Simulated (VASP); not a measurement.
# GdAl (Pm-3m) in VASP: single point with PBEsol

Aim: the single point of GdAl with PBEsol.

All numbers are computed with VASP 6.6.1; they aren't measurements. Logs are shortened: lines on timing, memory, paths and dates and some standing lists are left out, and cuts for length are marked.

### 1 The crystal as given

It takes space group Pm-3m (No. 221, cubic). The conventional cell has a = 3.628 Å, b = 3.628 Å, c = 3.628 Å, α = 90.00°, β = 90.00°, γ = 90.00°. Around Gd (site symmetry m-3m) lie 8 Al at 3.14 Å. Al (site symmetry m-3m) has 8 Gd at 3.14 Å as nearest neighbours.

The cell comes from a database or a generator and needn't be the stable form of this composition.

### 2 Single point, PBEsol, collinear spin, typed start

Input file INCAR:

```
SYSTEM = GdAl
PREC     = Accurate       ! precision mode
ENCUT    = 520            ! plane-wave cutoff, eV
EDIFF    = 1E-7           ! SCF threshold, eV
ISMEAR   = -1             ! smearing method
SIGMA    = 0.1            ! smearing width, eV
LREAL    = .False.        ! projectors in reciprocal space
LASPH    = .True.         ! aspherical terms in the spheres
NELM     = 150            ! most SCF steps
ALGO     = Normal         ! electronic algorithm
ISIF     = 2              ! what is computed and relaxed
LWAVE    = .False.        ! write WAVECAR
LCHARG   = .False.        ! write CHGCAR
ISPIN    = 2              ! spin polarisation
MAGMOM   = 4.9 0          ! initial moments
LORBIT   = 11             ! projections on sites
LMAXMIX  = 6              ! l up to which the mixer works
GGA      = PS             ! functional
NBANDS   = 22             ! bands
```

Input file KPOINTS:

```
Automatic mesh
0
Gamma
  6 6 6
  0 0 0
```

Input file POSCAR:

```
GdAl
1.0
    3.6279640000      0.0000000000      0.0000000000
    0.0000000000      3.6279640000      0.0000000000
    0.0000000000      0.0000000000      3.6279640000
Gd Al
1 1
Direct
    0.0000000000      0.0000000000      0.0000000000
    0.5000000000      0.5000000000      0.5000000000
```

Potentials or basis: VASP PAW PBE potentials, release 64 (Gd, Al).

The run is started by

```
$ cat potpaw_PBE.64/Gd/POTCAR potpaw_PBE.64/Al/POTCAR > POTCAR
$ mpirun -np 1 vasp_std > vasp.out
```

OUTCAR:

```text
SYSTEM = GdAl
   PREC = Accurate
   ENCUT = 520
   EDIFF = 1E-7
   ISMEAR = -1
   LREAL = .False.
   LASPH = .True.
   NELM = 150
   ISIF = 2
   ISPIN = 2
   LORBIT = 11
   GGA = PS

 ion  position               nearest neighbor table
   1  0.000  0.000  0.000-   2 3.14   2 3.14   2 3.14   2 3.14   2 3.14   2 3.14   2 3.14   2 3.14

   2  0.500  0.500  0.500-   1 3.14   1 3.14   1 3.14   1 3.14   1 3.14   1 3.14   1 3.14   1 3.14

  LATTYP: Found a simple cubic cell.
 ALAT       =     3.6279640000

  Lattice vectors:

 A1 = (   3.6279640000,   0.0000000000,   0.0000000000)
 A2 = (   0.0000000000,   3.6279640000,   0.0000000000)
 A3 = (   0.0000000000,   0.0000000000,   3.6279640000)

Analysis of symmetry for initial positions (statically):
=====================================================================
 Subroutine PRICEL returns:
 Original cell was already a primitive cell.

 Routine SETGRP: Setting up the symmetry group for a
 simple cubic supercell.

 Subroutine GETGRP returns: Found 48 space group operations
 (whereof 48 operations were pure point group operations)
 out of a pool of 48 trial point group operations.

The static configuration has the point symmetry O_h .

Analysis of symmetry for dynamics (positions and initial velocities):
=====================================================================
 Subroutine PRICEL returns:
 Original cell was already a primitive cell.

 Routine SETGRP: Setting up the symmetry group for a
 simple cubic supercell.

 Subroutine GETGRP returns: Found 48 space group operations
 (whereof 48 operations were pure point group operations)
 out of a pool of 48 trial point group operations.

The dynamic configuration has the point symmetry O_h .

Analysis of structural, dynamic, and magnetic symmetry:
=====================================================================
 Subroutine PRICEL returns:
 Original cell was already a primitive cell.

 Routine SETGRP: Setting up the symmetry group for a
 simple cubic supercell.

 Subroutine GETGRP returns: Found 48 space group operations
 (whereof 48 operations were pure point group operations)
 out of a pool of 48 trial point group operations.

The overall configuration has the point symmetry O_h .

 Subroutine INISYM returns: Found 48 space group operations
 (whereof 48 operations are pure point group operations),
 and found     1 'primitive' translations

----------------------------------------------------------------------------------------

                                     Primitive cell

  volume of cell :      47.7517

  direct lattice vectors                    reciprocal lattice vectors
     3.627964000  0.000000000  0.000000000     0.275636693  0.000000000  0.000000000
     0.000000000  3.627964000  0.000000000     0.000000000  0.275636693  0.000000000
     0.000000000  0.000000000  3.627964000     0.000000000  0.000000000  0.275636693

  length of vectors
     3.627964000  3.627964000  3.627964000     0.275636693  0.275636693  0.275636693

  position of ions in fractional coordinates (direct lattice)
     0.000000000  0.000000000  0.000000000
     0.500000000  0.500000000  0.500000000

  ion indices of the primitive-cell ions
   primitive index   ion index
                 1           1
                 2           2

----------------------------------------------------------------------------------------

 KPOINTS: Automatic mesh

Automatic generation of k-mesh.
 Grid dimensions read from file:
 generate k-points for:    6    6    6

 Generating k-lattice:

  Cartesian coordinates                     Fractional coordinates (reciprocal lattice)
     0.045939449  0.000000000  0.000000000     0.166666667  0.000000000  0.000000000
     0.000000000  0.045939449  0.000000000     0.000000000  0.166666667  0.000000000
     0.000000000  0.000000000  0.045939449     0.000000000  0.000000000  0.166666667

  Length of vectors
     0.045939449  0.045939449  0.045939449

  Shift w.r.t. Gamma in fractional coordinates (k-lattice)
     0.000000000  0.000000000  0.000000000

 Subroutine IBZKPT returns following result:
 ===========================================

 Found     20 irreducible k-points:

 Following reciprocal coordinates:
            Coordinates               Weight
  0.000000  0.000000  0.000000      1.000000
  0.166667  0.000000  0.000000      6.000000
  0.333333  0.000000  0.000000      6.000000
  0.500000  0.000000  0.000000      3.000000
  0.166667  0.166667  0.000000     12.000000
  0.333333  0.166667  0.000000     24.000000
[... 12 lines left out ...]
  0.500000  0.500000  0.333333      6.000000
  0.500000  0.500000  0.500000      1.000000
   k-points           NKPTS =     20   k-points in BZ     NKDIM =     20   number of bands    NBANDS=     22
   number of dos      NEDOS =    301   number of ions     NIONS =      2
   total plane-waves  NPLWV =  21952
   dimension x,y,z NGX =    28 NGY =   28 NGZ =   28
   dimension x,y,z NGXF=    56 NGYF=   56 NGZF=   56
   ions per type =               1   1
   NGX,Y,Z   is equivalent  to a cutoff of  12.83, 12.83, 12.83 a.u.
   NGXF,Y,Z  is equivalent  to a cutoff of  25.66, 25.66, 25.66 a.u.
 SYSTEM =  GdAl
   PREC   = accura    normal or accurate (medium, high low for compatibility)
   ISTART =      0    job   : 0-new  1-cont  2-samecut
   ICHARG =      2    charge: 1-file 2-atom 10-const
   ISPIN  =      2    spin polarized calculation?
   LNONCOLLINEAR =      F non collinear calculations
   LSORBIT =      F    spin-orbit coupling
   LASPH  =      T    aspherical Exc in radial PAW
   ENCUT  =  520.0 eV  38.22 Ry    6.18 a.u.   6.75  6.75  6.75*2*pi/ulx,y,z
   NELM   =    150;   NELMIN=  2; NELMDL= -5     # of ELM steps
   EDIFF  = 0.1E-06   stopping-criterion for ELM
   LREAL  =      F    real-space projection
   EDIFFG = 0.1E-05   stopping-criterion for IOM
   NSW    =      0    number of steps for IOM
   IBRION =     -1    ionic relax: 0-MD 1-quasi-New 2-CG
   NFREE  =      0    steps in history (QN), initial steepest desc. (CG)
   ISIF   =      2    stress and relaxation
   ISYM   =      2    0-nonsym 1-usesym 2-fastsym
   POTIM  = 0.5000    time-step for ionic-motion
   TEBEG  =    0.0;   TEEND  =   0.0 temperature during run
   PSTRESS=    0.0 pullay stress
   NELECT =      21.0000    total number of electrons
   NUPDOWN=      -1.0000    fix difference up-down
   EMIN   =  10.00;   EMAX   =-10.00  energy-range for DOS
   EFERMI =   0.00;   METHOD = LEGACY
   ISMEAR =    -1;   SIGMA  =   0.10  broadening in eV -4-tet -1-fermi 0-gaus
   EFERMI_NEDOS =   21; number of points for ismear=-14 and -15
   IALGO  =     38    algorithm
   IMIX   =      4    mixing-type and parameters
     AMIX     =   0.40;   BMIX     =  1.00
     AMIX_MAG =   1.60;   BMIX_MAG =  1.00
  volume/ion in A,a.u.               =      23.88       161.12
  Fermi-wavevector in a.u.,A,eV,Ry     =   1.244949  2.352613 21.087649  1.549898
  Thomas-Fermi vector in A             =   2.379193
   LORBIT       =     11    0 simple, 1 ext, 2 COOP (PROOUT), +10 PAW based schemes
   GGA     = PS    functional components
   LHFCALC =     F    Hartree Fock is set to
   AEXX    =    0.0000 exact exchange contribution
   IVDW    =     0    specifies the selected vdW correction
   LEPSILON=     F    determine dielectric tensor
   LRPA    =     F    only Hartree local field effects (RPA)
 spin polarized calculation
  energy-cutoff  :      520.00
  volume of cell :       47.75
 maximum number of plane-waves:      1328
 NGX is ok and might be reduce to    28
   NGX = 13   NGY = 13   NGZ = 13

 number of electron      21.0000012 magnetization       7.0166810

 Free energy of the ion-electron system (eV)
  ---------------------------------------------------
  ext. energy  EPLUGINS =         0.00000000
  ---------------------------------------------------
  free energy    TOTEN  =       -16.93855271 eV

  energy without entropy =      -16.89916577  energy(sigma->0) =      -16.91885924

 E-fermi :   4.6331     XC(G=0): -10.3682

 val. band max:        4.4835030330   @ k =   0.5000   0.5000   0.1667
 cond. band min:       4.6446771357   @ k =   0.5000   0.0000   0.0000
 fundamental gap:      0.1611741027
 Fermi energy:         4.6331434254

 spin component 1

 k-point     1 :       0.0000    0.0000    0.0000
  band No.  band energies     occupation
      1     -40.3016      1.00000
      2     -17.5675      1.00000
      3     -17.5675      1.00000
      4     -17.5675      1.00000
      5      -2.9750      1.00000
      6       0.2089      1.00000
[... 14 lines left out ...]
     21      12.3266      0.00000
     22      14.2225      0.00000
[... 451 lines left out ...]
 k-point    20 :       0.5000    0.5000    0.5000
  band No.  band energies     occupation
      1     -40.2420      1.00000
      2     -17.8487      1.00000
      3     -17.8487      1.00000
      4     -17.8487      1.00000
      5       0.0576      1.00000
      6       0.1985      1.00000
[... 14 lines left out ...]
     21      13.7458      0.00000
     22      13.8870      0.00000
 Fermi energy:         4.6331434254

 spin component 2

 k-point     1 :       0.0000    0.0000    0.0000
  band No.  band energies     occupation
      1     -37.1996      1.00000
      2     -15.3301      1.00000
      3     -15.3301      1.00000
      4     -15.3301      1.00000
      5      -2.8198      1.00000
      6       4.2512      0.97853
[... 14 lines left out ...]
     21      12.8574      0.00000
     22      14.5779      0.00000
[... 452 lines left out ...]
  band No.  band energies     occupation
      1     -37.1228      1.00000
      2     -15.6730      1.00000
      3     -15.6730      1.00000
      4     -15.6730      1.00000
      5       2.1261      1.00000
      6       2.1261      1.00000
[... 14 lines left out ...]
     21      14.7355      0.00000
     22      14.7806      0.00000

------------------------ aborting loop because EDIFF is reached ----------------------------------------

  FORCE on cell =-STRESS in cart. coord.  units (eV):
  Direction    XX          YY          ZZ          XY          YZ          ZX
  --------------------------------------------------------------------------------------
  -------------------------------------------------------------------------------------
  Total       -0.6206841     -0.6206841     -0.6206841     -0.0000000      0.0000000     -0.0000000
  in kB      -20.8253484    -20.8253484    -20.8253484     -0.0000000      0.0000000     -0.0000000
  external PRESSURE =     -20.8253484 kB  Pullay stress =       0.0000000 kB

 VOLUME and BASIS-vectors are now :
 -----------------------------------------------------------------------------
  energy-cutoff  :      520.00
  volume of cell :       47.75
      direct lattice vectors                 reciprocal lattice vectors
     3.627964000  0.000000000  0.000000000     0.275636693  0.000000000  0.000000000
     0.000000000  3.627964000  0.000000000     0.000000000  0.275636693  0.000000000
     0.000000000  0.000000000  3.627964000     0.000000000  0.000000000  0.275636693

 POSITION                                       TOTAL-FORCE (eV/Angst)
 -----------------------------------------------------------------------------------
      0.00000      0.00000      0.00000         0.000000      0.000000      0.000000
      1.81398      1.81398      1.81398         0.000000      0.000000      0.000000
 -----------------------------------------------------------------------------------
    total drift:                               -0.000000     -0.000000     -0.000000

  FREE ENERGIE OF THE ION-ELECTRON SYSTEM (eV)
  ---------------------------------------------------
  free  energy   TOTEN  =       -16.9385527058 eV

  energy  without entropy=      -16.8991657724  energy(sigma->0) =      -16.91885924

 total charge

# of ion       s       p       d       f       tot
--------------------------------------------------
    1        2.041   5.577   0.587   7.015  15.221
    2        0.451   0.337   0.000   0.000   0.788
--------------------------------------------------
tot          2.492   5.915   0.587   7.015  16.009

 magnetization (x)

# of ion       s       p       d       f       tot
--------------------------------------------------
    1        0.000  -0.067   0.100   6.764   6.797
    2       -0.017  -0.013   0.000   0.000  -0.030
--------------------------------------------------
tot         -0.016  -0.081   0.100   6.764   6.767
```

Wall time 3.9 min (1 thread of AMD EPYC 7R13, shared host); peak memory 0.17 GiB.

Results:

```
Free energy                                           : -16.9386 eV
Pressure                                              : -2.1 GPa
Band gap on the k mesh                                : none (metal or under the smearing width)
Net moment                                            : 7.02 μB per cell
Site moments                                          : Gd +6.80; Al -0.03 μB
Valence electrons inside the program's atomic spheres : Gd 15.22; Al 0.79
```

Caveat: the PAW data sets were made with another functional, which shifts forces and pressure a little; spin-orbit coupling is left out, which moves the levels of the heavy elements; without U or exact exchange the f levels are misplaced, which can shift volumes.
